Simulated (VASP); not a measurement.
# Relaxed cell of GdZn: a test of cutoff and mesh, part 2 of 2

Aim: test the relaxed volume of GdZn against cutoff and mesh. The starting structure is a computed structure from the Materials Project. The first relaxation on each setting starts from this cell expanded by 3 % in volume.

VASP 6.6.1.

Results so far: reference 22.04 Å³ an atom; a cutoff of 340 eV 21.88 Å³ an atom; a 7×7×7 mesh 22.02 Å³ an atom.

### Step 5. Relaxation with a cutoff of 600 eV

Level of this step: PBEsol, spin-polarised from a ferromagnetic start (one magnetic atom a cell); plane waves and PAW (Gd, Zn) (VASP).

Against step 2 the input has ENCUT = 600. This run starts from the cell of an earlier relaxation, which isn't shown; the restart sets up the plane waves anew.

Input file INCAR:

```
SYSTEM = GdZn
PREC = Accurate
ENCUT = 600
EDIFF = 1E-06
NELM = 150
ISMEAR = 1
SIGMA = 0.15
LREAL = .FALSE.
ALGO = Normal
GGA = PS
NBANDS = 27
ISPIN = 2
MAGMOM = 7 0
LASPH = .TRUE.
LMAXMIX = 6
AMIX = 0.2
BMIX = 1E-04
AMIX_MAG = 0.8
BMIX_MAG = 1E-04
LORBIT = 11
LWAVE = .FALSE.
LCHARG = .FALSE.
KPAR = 4
IBRION = 2
NSW = 50
ISIF = 3
EDIFFG = -0.006
```

Input file POSCAR:

```
GdZn
1.0
    3.5367483385      0.0000000000      0.0000000000
    0.0000000000      3.5367483385      0.0000000000
    0.0000000000      0.0000000000      3.5367483385
Gd Zn
1 1
Direct
    0.0000000000      0.0000000000      0.0000000000
    0.5000000000      0.5000000000      0.5000000000
```

Input file KPOINTS:

```
Automatic mesh
0
Gamma
12 12 12
0 0 0
```

PAW data sets: Gd and Zn (PBE family, release 64).

Run with:

```console
$ mpirun -np 4 vasp_std
```

The program printed:

```text
[... set-up lines as in an earlier step ...]
 entering main loop
       N       E                     dE             d eps       ncg     rms          rms(c)
DAV:   1     0.184717645095E+03    0.18472E+03   -0.12319E+04 12186   0.618E+03
DAV:   2     0.189894396187E+02   -0.16573E+03   -0.13943E+03 11387   0.405E+02
DAV:   3    -0.924907800216E+01   -0.28239E+02   -0.27331E+02 12669   0.139E+02
DAV:   4    -0.123382395898E+02   -0.30892E+01   -0.30638E+01 17500   0.343E+01
[...]
DAV:  15    -0.143189421255E+02   -0.73712E-05   -0.61674E-06 12146   0.203E-02    0.175E-01
DAV:  16    -0.143189447607E+02   -0.26352E-05   -0.52960E-06 11545   0.231E-02    0.369E-02
DAV:  17    -0.143189449675E+02   -0.20680E-06   -0.77874E-07  6547   0.119E-02
   1 F= -.14318945E+02 E0= -.14318560E+02  d E =-.143189E+02  mag=     7.4463
[...]
reached required accuracy - stopping structural energy minimisation
```

Wall time 82 s (4 MPI ranks of AMD EPYC 7R43, shared host); peak memory 1.2 GiB; 5.4 min of CPU time.

From OUTCAR (step 5):

```text
  Total        0.0006196      0.0006196      0.0006196      0.0000000      0.0000000     -0.0000000
  in kB        0.0224388      0.0224388      0.0224388      0.0000000      0.0000000     -0.0000000
  external PRESSURE =       0.0224388 kB  Pullay stress =       0.0000000 kB

 POSITION                                       TOTAL-FORCE (eV/Angst)
 -----------------------------------------------------------------------------------
      0.00000      0.00000      0.00000         0.000000      0.000000      0.000000
      1.76837      1.76837      1.76837         0.000000      0.000000      0.000000
 -----------------------------------------------------------------------------------
    total drift:                                0.000000      0.000000      0.000000

  FREE ENERGIE OF THE ION-ELECTRON SYSTEM (eV)
  ---------------------------------------------------
  free  energy   TOTEN  =       -14.3189449675 eV

  energy  without entropy=      -14.3177904371  energy(sigma->0) =      -14.31856012

 magnetization (x)
# of ion       s       p       d       f       tot
--------------------------------------------------
    1        0.002  -0.056   0.195   6.792   6.933
    2       -0.024   0.021   0.013   0.000   0.010
--------------------------------------------------
tot         -0.022  -0.035   0.208   6.792   6.943

[... 2 parts as in an earlier step ...]

[... 2 further parts left out ...]
[key lines of the parts left out:]
E-fermi :   3.0926
```

With a cutoff of 600 eV the cell ends at 22.120 Å³ an atom, +0.36 % from the reference.

### Step 6. Relaxation with an 18×18×18 mesh

Against step 2 the input has an 18×18×18 mesh. This run starts from the cell of an earlier relaxation, which isn't shown; the restart sets up the plane waves anew.

Edit INCAR of step 5 so:

```diff
@@ -2,3 +2,3 @@
 PREC = Accurate
-ENCUT = 600
+ENCUT = 450
 EDIFF = 1E-06
```

Input file POSCAR:

```
GdZn
1.0
    3.5351106894      0.0000000000      0.0000000000
    0.0000000000      3.5351106894      0.0000000000
    0.0000000000      0.0000000000      3.5351106894
Gd Zn
1 1
Direct
    0.0000000000      0.0000000000      0.0000000000
    0.5000000000      0.5000000000      0.5000000000
```

Input file KPOINTS:

```
Automatic mesh
0
Gamma
18 18 18
0 0 0
```

Run with:

```console
$ mpirun -np 4 vasp_std
```

The program printed:

```text
[... set-up lines as in an earlier step ...]
 entering main loop
       N       E                     dE             d eps       ncg     rms          rms(c)
DAV:   1     0.163390773872E+03    0.16339E+03   -0.10277E+04 32062   0.488E+03
DAV:   2     0.126494394120E+02   -0.15074E+03   -0.12931E+03 29659   0.367E+02
DAV:   3    -0.970176176436E+01   -0.22351E+02   -0.21697E+02 33363   0.119E+02
DAV:   4    -0.123921224467E+02   -0.26904E+01   -0.26705E+01 46374   0.297E+01
[...]
DAV:  14    -0.143133087601E+02    0.24397E-05   -0.72514E-05 41165   0.114E-01    0.211E-01
DAV:  15    -0.143133190356E+02   -0.10276E-04   -0.11213E-05 35502   0.302E-02    0.815E-02
DAV:  16    -0.143133190918E+02   -0.56177E-07   -0.74606E-07 21595   0.102E-02
   1 F= -.14313319E+02 E0= -.14313017E+02  d E =-.143133E+02  mag=     7.4658
[...]
2 F= -.14313380E+02 E0= -.14313091E+02  d E =-.610572E-04  mag=     7.4677
[...]
3 F= -.14313385E+02 E0= -.14313087E+02  d E =-.662541E-04  mag=     7.4651
[...]
4 F= -.14313407E+02 E0= -.14313110E+02  d E =-.879828E-04  mag=     7.4675
[...]
5 F= -.14313415E+02 E0= -.14313119E+02  d E =-.960222E-04  mag=     7.4675
[...]
reached required accuracy - stopping structural energy minimisation
```

The job ended after 6.1 min (4 MPI ranks; peak memory 1.6 GiB; 24 min of CPU time).

Parts of OUTCAR (step 6):

```text
  Total       -0.0068798     -0.0068798     -0.0068798      0.0000000      0.0000000      0.0000000
  in kB       -0.2501141     -0.2501141     -0.2501141      0.0000000      0.0000000      0.0000000
  external PRESSURE =      -0.2501141 kB  Pullay stress =       0.0000000 kB

 POSITION                                       TOTAL-FORCE (eV/Angst)
 -----------------------------------------------------------------------------------
      0.00000      0.00000      0.00000        -0.000000     -0.000000      0.000000
      1.76612      1.76612      1.76612         0.000000      0.000000      0.000000
 -----------------------------------------------------------------------------------
    total drift:                                0.000000      0.000000     -0.000000

  FREE ENERGIE OF THE ION-ELECTRON SYSTEM (eV)
  ---------------------------------------------------
  free  energy   TOTEN  =       -14.3134151140 eV

  energy  without entropy=      -14.3125275136  energy(sigma->0) =      -14.31311925

 magnetization (x)
# of ion       s       p       d       f       tot
--------------------------------------------------
    1        0.002  -0.057   0.202   6.793   6.940
    2       -0.024   0.022   0.014   0.000   0.012
--------------------------------------------------
tot         -0.022  -0.035   0.216   6.793   6.952

[... 1 part as in an earlier step ...]

[... 3 further parts left out ...]
[key lines of the parts left out:]
E-fermi :   3.1195
```

With an 18×18×18 mesh the cell ends at 22.035 Å³ an atom, -0.03 % from the reference.

### Step 7. Comparison

| run | volume (Å³/atom) | change (%) | pressure left (GPa) | core minutes |
| --- | --- | --- | --- | --- |
| reference | 22.041 | - | 0.01 | 32.3 |
| a cutoff of 340 eV | 21.884 | -0.71 | 0.03 | 18.3 |
| a 7×7×7 mesh | 22.018 | -0.11 | 0.02 | 19.3 |
| a cutoff of 600 eV | 22.12 | 0.36 | 0.0 | 22.8 |
| an 18×18×18 mesh | 22.035 | -0.03 | -0.03 | 93.3 |

Core minutes are wall time times ranks, summed over the relaxations behind a row (those for a bulk modulus apart), on shared hosts.

### Step 8. What came out

```
volume of the reference                          : 22.04 Å³/atom
volume against the reference, a cutoff of 340 eV : -0.71 %
volume against the reference, a 7×7×7 mesh       : -0.11 %
volume against the reference, a cutoff of 600 eV : +0.36 %
volume against the reference, an 18×18×18 mesh   : -0.03 %
```

What this shows: The volume moves most with a cutoff of 340 eV: -0.71 % against the reference (450 eV, 12×12×12 mesh). On finer settings it changes by +0.36 % with a cutoff of 600 eV and -0.03 % with an 18×18×18 mesh. The relaxations stop with up to 0.03 GPa left, which at a bulk modulus of 50 GPa, to name a scale, is 0.06 % of the volume. A cell that shrinks at the lower cutoff is the usual mark of Pulay stress, the error that a plane-wave basis makes when it is kept while the volume changes. Further runs on this material are not shown.

[Lines on the potential files, build, host, timing and source positions are cut from VASP's logs without a mark.]

[Logs are printed without paths, hosts, clocks, repeated set-up lines and the standing remarks that a program may print on its own settings, such as how far it seeks lower states.]

[Hosts, paths, dates, database ids (printed as entryN), source tags and the programs' standing remarks are cut or masked in the printed files.]
